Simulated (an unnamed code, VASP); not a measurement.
# Cross-check of CdCl2 between VASP and the unnamed code, part 2 of 2

Wanted: the spread between two codes on one cell, functional and k mesh. Of the first pair: The structure shown is the end of the unnamed-code relaxation below.

VASP 6.6.1 and the unnamed code.

So far: The structure; the unnamed code: relaxation, PBEsol with D3(BJ); VASP: single point, PBEsol with D3(BJ), cell relaxed in part, pair 1.

### Step 3. VASP: single point, PBEsol with D3(BJ), cell relaxed in part, pair 1 (continued)

Level of this step: VASP Kohn-Sham DFT of a periodic cell, PBEsol with D3(BJ), VASP PAW PBE potentials, recommended; plane waves and PAW (Cl, Cd) (VASP).

Numbers of over 12 decimals in the logs are rounded to 6 here.

Parts of OUTCAR (step 3):

```text
 ion  position               nearest neighbor table
   1  0.338  0.168  0.584-   3 2.46   3 2.46
   2  0.837  0.668  0.416-   3 2.46   3 2.46
   3  0.838  0.168  0.500-   2 2.46   1 2.46   2 2.46   1 2.46

----------------------------------------------------------------------------------------

  volume of cell :     270.2174

  direct lattice vectors                    reciprocal lattice vectors
     3.893867571  0.000373576  0.000000000     0.256814117 -0.000434215  0.000000000
     0.006584036  3.894089575  0.000000000    -0.000024637  0.256799476  0.000000000
     0.000000000  0.000000000 17.820760458     0.000000000  0.000000000  0.056114328

 Following reciprocal coordinates:
            Coordinates               Weight
  0.000000  0.000000  0.000000      1.000000
  0.166667  0.000000  0.000000      2.000000
  0.333333 -0.000000  0.000000      2.000000
  0.500000  0.000000  0.000000      1.000000
  0.000000  0.166667  0.000000      2.000000
  0.166667  0.166667  0.000000      2.000000
  0.333333  0.166667  0.000000      2.000000
  0.500000  0.166667  0.000000      2.000000
 -0.333333  0.166667  0.000000      2.000000
 -0.166667  0.166667  0.000000      2.000000
  0.000000  0.333333  0.000000      2.000000
  0.166667  0.333333  0.000000      2.000000
  0.333333  0.333333  0.000000      2.000000
  0.500000  0.333333  0.000000      2.000000
 -0.333333  0.333333  0.000000      2.000000
[...]
16       2.1570      0.00000
     17       2.2111      0.00000
     18       2.7550      0.00000
     19       3.5161      0.00000
     20       3.5254      0.00000

 k-point    11 :       0.0000    0.3333    0.0000
  band No.  band energies     occupation
      1     -18.9947      2.00000
      2     -18.8845      2.00000
      3     -12.3107      2.00000
      4     -12.2464      2.00000
      5     -11.9224      2.00000
      6     -11.8962      2.00000
      7     -11.8555      2.00000
      8      -8.8830      2.00000
      9      -7.6212      2.00000
     10      -6.5539      2.00000
     11      -6.4710      2.00000
     12      -6.2914      2.00000
     13      -5.8354      2.00000
     14      -1.0589      0.00000
     15       1.5019      0.00000
     16       2.0483      0.00000
     17       2.7998      0.00000
     18       3.1818      0.00000
     19       3.7918      0.00000
     20       4.0477      0.00000

 k-point    12 :       0.1667    0.3333    0.0000
  band No.  band energies     occupation
      1     -18.9610      2.00000
      2     -18.8666      2.00000
      3     -12.2699      2.00000
      4     -12.1995      2.00000
      5     -11.9468      2.00000
      6     -11.8816      2.00000
      7     -11.8371      2.00000
      8      -8.8426      2.00000
      9      -7.5440      2.00000
     10      -6.9132      2.00000
     11      -6.5968      2.00000
     12      -6.3363      2.00000
     13      -6.0726      2.00000
     14      -0.6479      0.00000
     15       1.6399      0.00000
     16       2.2239      0.00000
     17       2.7399      0.00000
     18       3.2314      0.00000
     19       3.7481      0.00000
     20       4.0646      0.00000

 k-point    13 :       0.3333    0.3333    0.0000
  band No.  band energies     occupation
      1     -18.8882      2.00000
      2     -18.8346      2.00000
      3     -12.1613      2.00000
      4     -12.1093      2.00000
      5     -12.0150      2.00000
      6     -11.8253      2.00000
      7     -11.7913      2.00000
      8      -8.9015      2.00000
      9      -7.6467      2.00000
     10      -7.1532      2.00000
     11      -6.8423      2.00000
     12      -6.4891      2.00000
     13      -6.3746      2.00000
     14      -0.0907      0.00000
     15       1.4836      0.00000
     16       1.5220      0.00000
     17       3.4475      0.00000
     18       3.5955      0.00000
     19       4.2643      0.00000
     20       4.8959      0.00000

------------------------ aborting loop because EDIFF is reached ----------------------------------------

 Edisp (eV)   -0.32677

 E8    (eV) :    -0.2071

  FORCE on cell =-STRESS in cart. coord.  units (eV):
  Direction    XX          YY          ZZ          XY          YZ          ZX
  --------------------------------------------------------------------------------------
  augment    -7.96436    -7.96387    -7.78160     0.00161     0.00066     0.00132
  -------------------------------------------------------------------------------------
  Total       0.11620     0.12177     0.16583     0.00101     0.00112     0.00208
  in kB       0.68900     0.72197     0.98322     0.00599     0.00666     0.01235
  external pressure =        0.80 kB  Pullay stress =        0.00 kB

 VOLUME and BASIS-vectors are now :
 -----------------------------------------------------------------------------
  energy-cutoff  :      520.00
  volume of cell :      270.22
      direct lattice vectors                 reciprocal lattice vectors
     3.893867571  0.000373576  0.000000000     0.256814117 -0.000434215  0.000000000
     0.006584036  3.894089575  0.000000000    -0.000024637  0.256799476  0.000000000
     0.000000000  0.000000000 17.820760458     0.000000000  0.000000000  0.056114328

 POSITION                                       TOTAL-FORCE (eV/Angst)
 -----------------------------------------------------------------------------------
      1.31683      0.65440     10.41404         0.001696     -0.000079      0.064270
      3.26451      2.60035      7.40542         0.000337     -0.000832     -0.067086
      3.26441      0.65296      8.90941        -0.002033      0.000911      0.002816
 -----------------------------------------------------------------------------------
    total drift:                               -0.000011     -0.000021     -0.000095

  FREE ENERGIE OF THE ION-ELECTRON SYSTEM (eV)
  ---------------------------------------------------
  free  energy   TOTEN  =        -8.4719040574 eV

  energy  without entropy=       -8.4719040574  energy(sigma->0) =       -8.47190406

[... 7 further parts left out ...]
```

### Step 4. Comparison

Known differences besides the potentials themselves: the data sets hold 34 valence electrons in the unnamed code (on its default PAW (the set named soft_2) files) and 26 in VASP; the cutoff is 420 eV in the unnamed code and 520 eV in VASP; the unnamed code makes its cores anew for this functional, VASP keeps those of its PBE data sets; the unnamed code's pressure holds a Pulay correction, VASP's none. Total energies have different zeros and are not compared.

Compared:

```
              quantity  unnamed  VASP  difference
        pressure (GPa)    0.00   0.08       -0.08
gap on the k mesh (eV)   3.706  3.723      -0.017
```

Forces (eV/Å; atoms numbered as in POSCAR):

| atom | unnamed code x, y, z | VASP x, y, z |
| --- | --- | --- |
| Cl1 | 0.002, 0.000, 0.004 | 0.002, 0.000, 0.064 |
| Cl2 | 0.000, -0.001, -0.007 | 0.000, -0.001, -0.067 |
| Cd3 | -0.002, 0.001, 0.003 | -0.002, 0.001, 0.003 |

The forces differ by 29 meV/Å r.m.s., where the r.m.s. force is 0.003 eV/Å in the unnamed code and 0.031 eV/Å in VASP: the atoms lie near their places of rest in the unnamed code, so a percentage would say little (all taken over all components). A gap on the mesh is an upper bound, since the band edges may lie between its points. Where the cell holds vacuum, a pressure given here is an average over it and none of the material.

### Step 5. The unnamed code: relaxation, PBEsol with D3(BJ)

The two programs are compared at the cell with which this relaxation starts, whose forces are those of its first step.

The structure compared here is the start of the unnamed-code relaxation; VASP solves that cell, so the two are compared at the walk's first step.

This is the run of step 2 again, met here at its other cell.

### Step 6. VASP: single point, PBEsol with D3(BJ), start cell, pair 2

The same cell, functional, mesh and smearing now go to VASP, with its own data sets.

INCAR reads:

```
SYSTEM = CdCl2
PREC = Accurate
ENCUT = 520
EDIFF = 1E-7
ISMEAR = -1
SIGMA = 0.02
LREAL = .False.
LASPH = .True.
NELM = 100
ALGO = Normal
ISIF = 2
LWAVE = .False.
LCHARG = .True.
GGA = PS
IVDW = 12
LELF = .True.
LVHAR = .True.
NBANDS = 20
```

POSCAR reads:

```
CdCl2
1.0
    4.1121126460      0.0000000000      0.0000000000
    0.0065582410      4.1153027390      0.0000000000
    0.0000000000      0.0000000000     17.8207604580
Cl Cd
2 1
Direct
    0.3419855950      0.1731590160      0.5791425390
    0.8272386750      0.6655725570      0.4208574610
    0.8439796060      0.1645715560      0.4998722380
```

KPOINTS reads:

```
regular mesh
0
Gamma
  6 6 1
  0 0 0
```

PAW data sets: Cl and Cd (PBE family, release 64).

Command:

```console
$ mpirun -np 1 vasp_std > vasp.out
```

Log:

```text
[banner, memory and clock lines left out]
POSCAR found type information on POSCAR ClCd
[...]
[... a notice as in an earlier step ...]

 LDA part: xc-table for (Slater+PW92), standard interpolation
 POSCAR, INCAR and KPOINTS ok, starting setup
[...]
entering main loop
N       E                     dE             d eps       ncg     rms          rms(c)
DAV:   1     0.208417029820E+03    0.20842E+03   -0.92830E+03   800   0.953E+02
DAV:   2     0.190098073456E+02   -0.18941E+03   -0.18447E+03  1076   0.219E+02
DAV:   3    -0.819158052881E+01   -0.27201E+02   -0.27073E+02   944   0.855E+01
DAV:   4    -0.882558395745E+01   -0.63400E+00   -0.63353E+00  1004   0.146E+01
[...]
DAV:  17    -0.813310226338E+01   -0.22690E-06   -0.97805E-07  1016   0.918E-03    0.347E-03
DAV:  18    -0.813310114962E+01    0.11138E-05   -0.26702E-07   832   0.427E-03    0.785E-04
DAV:  19    -0.813310105876E+01    0.90865E-07   -0.11351E-07   768   0.259E-03
   1 F= -.84275663E+01 E0= -.84275663E+01  d E =-.142232E-10
```

From OUTCAR (step 6):

```text
 Edisp (eV)   -0.29447

 POSITION                                       TOTAL-FORCE (eV/Angst)
 -----------------------------------------------------------------------------------
      1.40742      0.71260     10.32076        -0.005694     -0.011678     -0.099846
      3.40606      2.73903      7.50000         0.022181      0.004051      0.092190
      3.47162      0.67726      8.90810        -0.016487      0.007627      0.007657
 -----------------------------------------------------------------------------------
    total drift:                                0.000293     -0.000218     -0.000200

  FREE ENERGIE OF THE ION-ELECTRON SYSTEM (eV)
  ---------------------------------------------------
  free  energy   TOTEN  =        -8.4275662727 eV

  energy  without entropy=       -8.4275662727  energy(sigma->0) =       -8.42756627
```

### Step 7. Differences

What differs besides the data sets and the points named for the pairs above, as far as they apply: the data sets hold 34 valence electrons in the unnamed code (on its default PAW (the set named soft_2) files) and 26 in VASP. Total energies have different zeros and are not compared.

Forces (eV/Å; atoms numbered as in POSCAR):

```
atom         unnamed x, y, z            VASP x, y, z
 Cl1  -0.007, -0.013, -0.149  -0.006, -0.012, -0.100
 Cl2     0.024, 0.004, 0.142     0.022, 0.004, 0.092
 Cd3    -0.017, 0.008, 0.008    -0.016, 0.008, 0.008
```

The forces differ by 23 meV/Å r.m.s., which is 50.0 % of the r.m.s. force of 0.047 eV/Å (both taken over all components). Where the cell holds vacuum, a pressure given here is an average over it and none of the material.

### Step 8. Summary of results

| Quantity | Value |
| --- | --- |
| r.m.s. force difference (single point, PBEsol with D3(BJ), cell relaxed in part, pair 1) | 29 meV/Å |
| r.m.s. force difference (single point, PBEsol with D3(BJ), start cell, pair 2) | 23 meV/Å |

In words: The r.m.s. force difference is 29 meV/Å (single point, PBEsol with D3(BJ), cell relaxed in part, pair 1), beyond the 12 meV/Å picked in this series as the mark of a large difference. The data sets hold unlike numbers of valence electrons (34 in the unnamed code and 26 in VASP), so part of the differences may come from the potentials. What causes the difference of the single point, PBEsol with D3(BJ), cell relaxed in part, pair 1 pair stays open here. What causes the difference of the single point, PBEsol with D3(BJ), start cell, pair 2 pair stays open here. Such differences can come from data sets, numerical settings and the points named under the comparisons, not from the functional's error against experiment.

[Lines on the potential files, build, host, timing and source positions are cut from VASP's logs without a mark.]

[Logs are printed without paths, hosts, clocks, repeated set-up lines and the standing remarks that a program may print on its own settings, such as how far it seeks lower states.]

[Hosts, paths, dates, database ids (printed as entryN), source tags and the programs' standing remarks are cut or masked in the printed files.]

[VASP runs that did not converge can be left out without a line of their own.]
